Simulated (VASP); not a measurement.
# YAu (Pm-3m) in VASP: a series of runs

YAu is run at these levels: PBEsol; tasks: relaxation of the atoms.

Everything below comes from runs of VASP 6.6.1. Logs are shortened: lines on timing, memory, paths and dates and some standing lists are left out, and cuts for length are marked.

## Step 1: The cell of the first run

It takes space group Pm-3m (No. 221, cubic). Conventional cell: a = 2.622 Å, b = 2.622 Å, c = 2.622 Å, α = 90.00°, β = 90.00°, γ = 90.00°. Within 3.0 Å of Y (site symmetry m-3m) lie 8 Au at 2.27 Å and 6 Y at 2.62 Å. Au (site symmetry m-3m) has 8 Y at 2.27 Å and 6 Au at 2.62 Å within 3.0 Å.

## Step 2: Relaxation of the atoms, PBEsol

The input, INCAR:

```
SYSTEM = YAu
ALGO = Normal
EDIFF = 1E-7
EDIFFG = -0.01
ENCUT = 520
GGA = PS
IBRION = 2
ISIF = 2
ISMEAR = -1
LASPH = .True.
LCHARG = .False.
LREAL = .False.
LWAVE = .False.
NELM = 60
NSW = 50
PREC = Accurate
SIGMA = 0.05
```

The input, KPOINTS:

```
k-points
0
Gamma
  10 10 10
  0 0 0
```

The input, POSCAR:

```
YAu
1.0
    2.6222936207      0.0000000000      0.0000000000
    0.0000000000      2.6222936207      0.0000000000
    0.0000000000      0.0000000000      2.6222936207
Y Au
1 1
Direct
    0.5000000000      0.5000000000      0.5000000000
    0.0000000000      0.0000000000      0.0000000000
```

Potentials or basis: VASP PAW PBE potentials, release 64 (Y_sv, Au).

Run with:

```bash
> cat potpaw_PBE.64/Y_sv/POTCAR potpaw_PBE.64/Au/POTCAR > POTCAR
> mpirun -np 1 vasp_std > vasp.out
```

OUTCAR:

```text
SYSTEM = YAu
   EDIFF = 1E-7
   EDIFFG = -0.01
   ENCUT = 520
   GGA = PS
   IBRION = 2
   ISIF = 2
   ISMEAR = -1
   LASPH = .True.
   LREAL = .False.
   NELM = 60
   NSW = 50
   PREC = Accurate

 ion  position               nearest neighbor table
   1  0.500  0.500  0.500-   2 2.27   2 2.27   2 2.27   2 2.27   2 2.27   2 2.27   2 2.27   2 2.27

   2  0.000  0.000  0.000-   1 2.27   1 2.27   1 2.27   1 2.27   1 2.27   1 2.27   1 2.27   1 2.27

  LATTYP: Found a simple cubic cell.
 ALAT       =     2.6222936207

  Lattice vectors:

 A1 = (   2.6222936207,   0.0000000000,   0.0000000000)
 A2 = (   0.0000000000,   2.6222936207,   0.0000000000)
 A3 = (   0.0000000000,   0.0000000000,   2.6222936207)

Analysis of symmetry for initial positions (statically):
=====================================================================
 Subroutine PRICEL returns:
 Original cell was already a primitive cell.

 Routine SETGRP: Setting up the symmetry group for a
 simple cubic supercell.

 Subroutine GETGRP returns: Found 48 space group operations
 (whereof 48 operations were pure point group operations)
 out of a pool of 48 trial point group operations.

The static configuration has the point symmetry O_h .

Analysis of symmetry for dynamics (positions and initial velocities):
=====================================================================
 Subroutine PRICEL returns:
 Original cell was already a primitive cell.

 Routine SETGRP: Setting up the symmetry group for a
 simple cubic supercell.

 Subroutine GETGRP returns: Found 48 space group operations
 (whereof 48 operations were pure point group operations)
 out of a pool of 48 trial point group operations.

The dynamic configuration has the point symmetry O_h .

 Subroutine INISYM returns: Found 48 space group operations
 (whereof 48 operations are pure point group operations),
 and found     1 'primitive' translations

----------------------------------------------------------------------------------------

                                     Primitive cell

  volume of cell :      18.0320

  direct lattice vectors                    reciprocal lattice vectors
     2.622293621  0.000000000  0.000000000     0.381345549  0.000000000  0.000000000
     0.000000000  2.622293621  0.000000000     0.000000000  0.381345549  0.000000000
     0.000000000  0.000000000  2.622293621     0.000000000  0.000000000  0.381345549

  length of vectors
     2.622293621  2.622293621  2.622293621     0.381345549  0.381345549  0.381345549

  position of ions in fractional coordinates (direct lattice)
     0.500000000  0.500000000  0.500000000
     0.000000000  0.000000000  0.000000000

  ion indices of the primitive-cell ions
   primitive index   ion index
                 1           1
                 2           2

----------------------------------------------------------------------------------------

 KPOINTS: k-points

Automatic generation of k-mesh.
 Grid dimensions read from file:
 generate k-points for:   10   10   10

 Generating k-lattice:

  Cartesian coordinates                     Fractional coordinates (reciprocal lattice)
     0.038134555  0.000000000  0.000000000     0.100000000  0.000000000  0.000000000
     0.000000000  0.038134555  0.000000000     0.000000000  0.100000000  0.000000000
     0.000000000  0.000000000  0.038134555     0.000000000  0.000000000  0.100000000

  Length of vectors
     0.038134555  0.038134555  0.038134555

  Shift w.r.t. Gamma in fractional coordinates (k-lattice)
     0.000000000  0.000000000  0.000000000

 Subroutine IBZKPT returns following result:
 ===========================================

 Found     56 irreducible k-points:

 Following reciprocal coordinates:
            Coordinates               Weight
  0.000000  0.000000  0.000000      1.000000
  0.100000  0.000000  0.000000      6.000000
  0.200000  0.000000  0.000000      6.000000
  0.300000  0.000000  0.000000      6.000000
  0.400000  0.000000  0.000000      6.000000
  0.500000  0.000000  0.000000      3.000000
[... 16 lines left out ...]
  0.200000  0.100000  0.100000     24.000000
  0.300000  0.100000  0.100000     24.000000
 [... further k-points ...]
   k-points           NKPTS =     56   k-points in BZ     NKDIM =     56   number of bands    NBANDS=     15
   number of dos      NEDOS =    301   number of ions     NIONS =      2
   total plane-waves  NPLWV =   8000
   dimension x,y,z NGX =    20 NGY =   20 NGZ =   20
   dimension x,y,z NGXF=    40 NGYF=   40 NGZF=   40
   ions per type =               1   1
   NGX,Y,Z   is equivalent  to a cutoff of  12.68, 12.68, 12.68 a.u.
   NGXF,Y,Z  is equivalent  to a cutoff of  25.36, 25.36, 25.36 a.u.
 SYSTEM =  YAu
   PREC   = accura    normal or accurate (medium, high low for compatibility)
   ISTART =      0    job   : 0-new  1-cont  2-samecut
   ICHARG =      2    charge: 1-file 2-atom 10-const
   ISPIN  =      1    spin polarized calculation?
   LNONCOLLINEAR =      F non collinear calculations
   LSORBIT =      F    spin-orbit coupling
   LASPH  =      T    aspherical Exc in radial PAW
   ENCUT  =  520.0 eV  38.22 Ry    6.18 a.u.   4.88  4.88  4.88*2*pi/ulx,y,z
   NELM   =     60;   NELMIN=  2; NELMDL= -5     # of ELM steps
   EDIFF  = 0.1E-06   stopping-criterion for ELM
   LREAL  =      F    real-space projection
   EDIFFG = -.1E-01   stopping-criterion for IOM
   NSW    =     50    number of steps for IOM
   IBRION =      2    ionic relax: 0-MD 1-quasi-New 2-CG
   NFREE  =      1    steps in history (QN), initial steepest desc. (CG)
   ISIF   =      2    stress and relaxation
   ISYM   =      2    0-nonsym 1-usesym 2-fastsym
   POTIM  = 0.5000    time-step for ionic-motion
   TEBEG  =    0.0;   TEEND  =   0.0 temperature during run
   PSTRESS=    0.0 pullay stress
   NELECT =      22.0000    total number of electrons
   NUPDOWN=      -1.0000    fix difference up-down
   EMIN   =  10.00;   EMAX   =-10.00  energy-range for DOS
   EFERMI =   0.00;   METHOD = LEGACY
   ISMEAR =    -1;   SIGMA  =   0.05  broadening in eV -4-tet -1-fermi 0-gaus
   EFERMI_NEDOS =   21; number of points for ismear=-14 and -15
   IALGO  =     38    algorithm
   IMIX   =      4    mixing-type and parameters
     AMIX     =   0.40;   BMIX     =  1.00
     AMIX_MAG =   1.60;   BMIX_MAG =  1.00
  volume/ion in A,a.u.               =       9.02        60.84
  Fermi-wavevector in a.u.,A,eV,Ry     =   1.749314  3.305724 41.635175  3.060099
  Thomas-Fermi vector in A             =   2.820251
   LORBIT       =      0    0 simple, 1 ext, 2 COOP (PROOUT), +10 PAW based schemes
   GGA     = PS    functional components
   LHFCALC =     F    Hartree Fock is set to
   AEXX    =    0.0000 exact exchange contribution
   IVDW    =     0    specifies the selected vdW correction
   LEPSILON=     F    determine dielectric tensor
   LRPA    =     F    only Hartree local field effects (RPA)
 conjugate gradient relaxation of ions
 non-spin polarized calculation
  energy-cutoff  :      520.00
  volume of cell :       18.03
 maximum number of plane-waves:       500
 NGX is ok and might be reduce to    20
   NGX =  9   NGY =  9   NGZ =  9

 number of electron      22.0000003 magnetization

 Free energy of the ion-electron system (eV)
  ---------------------------------------------------
  ext. energy  EPLUGINS =         0.00000000
  ---------------------------------------------------
  free energy    TOTEN  =         9.89095663 eV

  energy without entropy =        9.90225145  energy(sigma->0) =        9.89660404

 E-fermi :  19.4683     XC(G=0): -16.4927

 val. band max:       19.4116071262   @ k =   0.4000   0.3000   0.3000
 cond. band min:      19.5013579639   @ k =   0.5000   0.0000   0.0000
 fundamental gap:      0.0897508377
 Fermi energy:        19.4683254468

 k-point     1 :       0.0000    0.0000    0.0000
  band No.  band energies     occupation
      1     -24.8396      2.00000
      2      -2.8202      2.00000
      3      -2.8202      2.00000
      4      -2.8202      2.00000
      5       4.1143      2.00000
      6       4.1143      2.00000
      7       8.5813      2.00000
      8      10.3933      2.00000
      9      10.3933      2.00000
     10      10.3933      2.00000
     11      20.5246      0.00000
     12      20.5246      0.00000
     13      29.6375      0.00000
     14      29.6375      0.00000
     15      29.6375      0.00000

 k-point     2 :       0.1000    0.0000    0.0000
  band No.  band energies     occupation
      1     -24.7408      2.00000
      2      -3.6105      2.00000
      3      -2.8731      2.00000
      4      -2.8731      2.00000
      5       4.2489      2.00000
      6       4.7587      2.00000
      7       9.2732      2.00000
      8      10.4615      2.00000
      9      10.4760      2.00000
     10      10.4760      2.00000
     11      19.7683      0.00495
     12      20.8753      0.00000
     13      27.3562      0.00000
     14      27.3562      0.00000
     15      29.1362      0.00000

 k-point     3 :       0.2000    0.0000    0.0000
  band No.  band energies     occupation
      1     -24.4731      2.00000
      2      -5.2493      2.00000
      3      -3.0123      2.00000
      4      -3.0123      2.00000
      5       4.6305      2.00000
      6       6.2767      2.00000
      7      10.6471      2.00000
      8      10.7371      2.00000
      9      10.7371      2.00000
     10      10.8952      2.00000
     11      18.0724      2.00000
     12      21.8411      0.00000
     13      24.4082      0.00000
     14      24.4082      0.00000
     15      27.9709      0.00000
[... 343 lines left out ...]
 k-point    23 :       0.2000    0.1000    0.1000
  band No.  band energies     occupation
      1     -24.3169      2.00000
      2      -5.1862      2.00000
      3      -3.5686      2.00000
      4      -3.5675      2.00000
      5       5.4533      2.00000
      6       6.6805      2.00000
      7       9.4476      2.00000
      8      10.5140      2.00000
      9      10.6214      2.00000
     10      13.0497      2.00000
     11      18.8146      2.00000
     12      21.3053      0.00000
     13      22.1415      0.00000
     14      24.3708      0.00000
     15      27.0604      0.00000

 k-point    24 :       0.3000    0.1000    0.1000
  band No.  band energies     occupation
      1     -24.0020      2.00000
      2      -6.6526      2.00000
      3      -3.7191      2.00000
      4      -3.4744      2.00000
      5       5.7934      2.00000
      6       8.5043      2.00000
      7       9.2645      2.00000
      8      10.9994      2.00000
      9      11.0325      2.00000
     10      13.9903      2.00000
     11      17.3190      2.00000
     12      20.7455      0.00000
     13      21.9924      0.00000
     14      23.1124      0.00000
     15      26.4199      0.00000

 [... further k-points ...]

------------------------ aborting loop because EDIFF is reached ----------------------------------------

  FORCE on cell =-STRESS in cart. coord.  units (eV):
  Direction    XX          YY          ZZ          XY          YZ          ZX
  --------------------------------------------------------------------------------------
  -------------------------------------------------------------------------------------
  Total       67.3698491     67.3698491     67.3698491      0.0000000      0.0000000     -0.0000000
  in kB     5985.9378303   5985.9378303   5985.9378303      0.0000000      0.0000000     -0.0000000
  external PRESSURE =    5985.9378303 kB  Pullay stress =       0.0000000 kB

 VOLUME and BASIS-vectors are now :
 -----------------------------------------------------------------------------
  energy-cutoff  :      520.00
  volume of cell :       18.03
      direct lattice vectors                 reciprocal lattice vectors
     2.622293621  0.000000000  0.000000000     0.381345549  0.000000000  0.000000000
     0.000000000  2.622293621  0.000000000     0.000000000  0.381345549  0.000000000
     0.000000000  0.000000000  2.622293621     0.000000000  0.000000000  0.381345549

 POSITION                                       TOTAL-FORCE (eV/Angst)
 -----------------------------------------------------------------------------------
      1.31115      1.31115      1.31115         0.000000      0.000000      0.000000
      0.00000      0.00000      0.00000         0.000000      0.000000      0.000000
 -----------------------------------------------------------------------------------
    total drift:                               -0.000000      0.000000      0.000000

  FREE ENERGIE OF THE ION-ELECTRON SYSTEM (eV)
  ---------------------------------------------------
  free  energy   TOTEN  =         9.8909566332 eV

  energy  without entropy=        9.9022514472  energy(sigma->0) =        9.89660404

 reached required accuracy - stopping structural energy minimisation
```

Wall time 19 s (1 thread of AMD EPYC 7R43 (Zen 3), shared host); peak memory 0.11 GiB.

Results:

```
Free energy             : 9.8910 eV
Pressure after relaxing : 598.6 GPa
Band gap on the k mesh  : zero (bands 11 and 12 overlap by 8.68 eV)
```

Final structure:
```
Y Au
1.0
     2.62229    0.00000    0.00000
     0.00000    2.62229    0.00000
     0.00000    0.00000    2.62229
Y Au
1 1
Cartesian
  1.3111 1.3111 1.3111
  0.0000 0.0000 0.0000
```

Caveat: the relaxation stopped at its first step, so nothing moved; the PAW data sets were made with another functional, which shifts forces and pressure a little; spin-orbit coupling is left out, which moves the levels of the heavy elements.

## Step 3: Relaxation of the atoms, PBEsol

This run uses another cell than the first one, of 10.14 Å³/atom.

The input, INCAR:

```
ALGO = Normal ; EDIFF = 1E-6
EDIFFG = -0.01 ; ENCUT = 520
GGA = PS ; IBRION = 2
ISIF = 2 ; ISMEAR = -1
LASPH = True ; LCHARG = False
LREAL = False ; LWAVE = False
NELM = 60 ; NSW = 50
PREC = Accurate ; SIGMA = 0.05
```

The input, KPOINTS:

```
k-points
0
Gamma
  10 10 10
```

The input, POSCAR:

```
YAu
1.0
    2.7272952699      0.0000000000      0.0000000000
    0.0000000000      2.7272952699      0.0000000000
    0.0000000000      0.0000000000      2.7272952699
Y Au
1 1
Direct
    0.5000000000      0.5000000000      0.5000000000
    0.0000000000      0.0000000000      0.0000000000
```

Potentials or basis: VASP PAW PBE potentials, release 64 (Y_sv, Au).

Run with:

```bash
> cat potpaw_PBE.64/Y_sv/POTCAR potpaw_PBE.64/Au/POTCAR > POTCAR
> mpirun -np 1 vasp_std > vasp.out
```

Run time: 21 s. Hardware: 1 thread of AMD EPYC 7R43 (Zen 3), shared host; peak memory 0.11 GiB.

Results (log left out):

* Free energy: 2.9247 eV
* Pressure after relaxing: 404.6 GPa
* Band gap on the k mesh: zero (bands 11 and 12 overlap by 8.28 eV)

Final structure:
```
CELL_PARAMETERS angstrom
2.72730 0.00000 0.00000
0.00000 2.72730 0.00000
0.00000 0.00000 2.72730
ATOMIC_POSITIONS crystal
Y 0.50000 0.50000 0.50000
Au 0.00000 0.00000 0.00000
```

Levels at points of the mesh, in eV from the Fermi level:
| k point | band 9 | band 10 | band 11 | band 12 | band 13 | band 14 |
| --- | --- | --- | --- | --- | --- | --- |
| (0.00, 0.00, 0.00) | -8.30 | -8.30 | 1.08 | 1.08 | 9.23 | 9.23 |
| (0.50, 0.00, 0.00) | -7.42 | -4.81 | -3.99 | -0.89 | 0.36 | 0.36 |
| (0.50, 0.50, 0.00) | -5.67 | -3.49 | 2.75 | 3.27 | 3.27 | 8.60 |
| (0.50, 0.50, 0.50) | -5.56 | -5.56 | -5.52 | -5.52 | 3.14 | 11.24 |

Caveat: the relaxation stopped at its first step, so nothing moved; the PAW data sets were made with another functional, which shifts forces and pressure a little; spin-orbit coupling is left out, which moves the levels of the heavy elements.

## Step 4: Relaxation of the atoms, PBEsol

This run uses another cell than the first one, of 12.40 Å³/atom.

The input, INCAR:

```
ALGO     = Normal         # electronic algorithm
EDIFF    = 1E-6           # SCF threshold, eV
EDIFFG   = -0.01          # ionic threshold
ENCUT    = 520            # plane-wave cutoff, eV
GGA      = PS             # functional
IBRION   = 2              # ionic algorithm
ISIF     = 2              # what is computed and relaxed
ISMEAR   = -1             # smearing method
LASPH    = T              # aspherical terms in the spheres
LCHARG   = F              # write CHGCAR
LREAL    = F              # projectors in reciprocal space
LWAVE    = F              # write WAVECAR
NELM     = 80             # most SCF steps
NSW      = 50             # ionic steps
PREC     = Accurate       # precision mode
SIGMA    = 0.05           # smearing width, eV
```

KPOINTS is that of step 3.

The input, POSCAR:

```
YAu
1.0
    2.9159644021      0.0000000000      0.0000000000
    0.0000000000      2.9159644021      0.0000000000
    0.0000000000      0.0000000000      2.9159644021
Y Au
1 1
Direct
    0.5000000000      0.5000000000      0.5000000000
    0.0000000000      0.0000000000      0.0000000000
```

Potentials or basis: VASP PAW PBE potentials, release 64 (Y_sv, Au).

Run with:

```bash
> cat potpaw_PBE.64/Y_sv/POTCAR potpaw_PBE.64/Au/POTCAR > POTCAR
> mpirun -np 1 vasp_std > vasp.out
```

OUTCAR:

```text
EDIFF = 1E-6
   EDIFFG = -0.01
   ENCUT = 520
   GGA = PS
   IBRION = 2
   ISIF = 2
   ISMEAR = -1
   LASPH = T
   LREAL = F
   NELM = 80
   NSW = 50
   PREC = Accurate

 ion  position               nearest neighbor table
   1  0.500  0.500  0.500-   2 2.53   2 2.53   2 2.53   2 2.53   2 2.53   2 2.53   2 2.53   2 2.53

   2  0.000  0.000  0.000-   1 2.53   1 2.53   1 2.53   1 2.53   1 2.53   1 2.53   1 2.53   1 2.53

  LATTYP: Found a simple cubic cell.
 ALAT       =     2.9159644021

  Lattice vectors:
[... 622 lines left out ...]

  FORCE on cell =-STRESS in cart. coord.  units (eV):
  Direction    XX          YY          ZZ          XY          YZ          ZX
  --------------------------------------------------------------------------------------
  -------------------------------------------------------------------------------------
  Total       30.4701146     30.4701146     30.4701146     -0.0000000     -0.0000000      0.0000000
  in kB     1968.9650939   1968.9650939   1968.9650939     -0.0000000     -0.0000000      0.0000000
  external PRESSURE =    1968.9650939 kB  Pullay stress =       0.0000000 kB

 VOLUME and BASIS-vectors are now :
 -----------------------------------------------------------------------------
  energy-cutoff  :      520.00
  volume of cell :       24.79
      direct lattice vectors                 reciprocal lattice vectors
     2.915964402  0.000000000  0.000000000     0.342939715  0.000000000  0.000000000
     0.000000000  2.915964402  0.000000000     0.000000000  0.342939715  0.000000000
     0.000000000  0.000000000  2.915964402     0.000000000  0.000000000  0.342939715

 POSITION                                       TOTAL-FORCE (eV/Angst)
 -----------------------------------------------------------------------------------
      1.45798      1.45798      1.45798         0.000000      0.000000      0.000000
      0.00000      0.00000      0.00000         0.000000      0.000000      0.000000
 -----------------------------------------------------------------------------------
    total drift:                                0.000000      0.000000     -0.000000

  FREE ENERGIE OF THE ION-ELECTRON SYSTEM (eV)
  ---------------------------------------------------
  free  energy   TOTEN  =        -5.1661134431 eV

  energy  without entropy=       -5.1573372687  energy(sigma->0) =       -5.16172536

 reached required accuracy - stopping structural energy minimisation
```

Wall time 25 s (1 thread of AMD EPYC 7R43 (Zen 3), shared host); peak memory 0.13 GiB.

Results:

```yaml
Free_energy: -5.1661 eV
Pressure_after_relaxing: 196.9 GPa
Band_gap_on_the_k_mesh: zero (bands 11 and 12 overlap by 6.44 eV)
```

Final structure:
```xyz
2
Lattice="2.9160 0.0000 0.0000 0.0000 2.9160 0.0000 0.0000 0.0000 2.9160" Properties=species:S:1:pos:R:3 pbc="T T T"
Y     1.4580    1.4580    1.4580
Au    0.0000    0.0000    0.0000
```

Caveat: the relaxation stopped at its first step, so nothing moved; the PAW data sets were made with another functional, which shifts forces and pressure a little; spin-orbit coupling is left out, which moves the levels of the heavy elements.

## Step 5: Overview

```tsv
cell	gap on the mesh (eV)	pressure (GPa)
atoms relaxed from a = 2.622 Å, 2 atoms	none	598.6
atoms relaxed from a = 2.727 Å, 2 atoms	none	404.6
atoms relaxed from a = 2.916 Å, 2 atoms	none	196.9
```

Alike in all rows: task relaxation of the atoms; level PBEsol; potentials or basis VASP PAW PBE potentials, release 64 (Y_sv, Au); no spin polarisation; k mesh 10 × 10 × 10; cutoff (eV) 520; smearing fermi-dirac 0.05 eV.

Caveats: the relaxation stopped at its first step, so nothing moved; the PAW data sets were made with another functional, which shifts forces and pressure a little; spin-orbit coupling is left out, which moves the levels of the heavy elements.

Absolute energies hang on the potentials; compare differences alone.
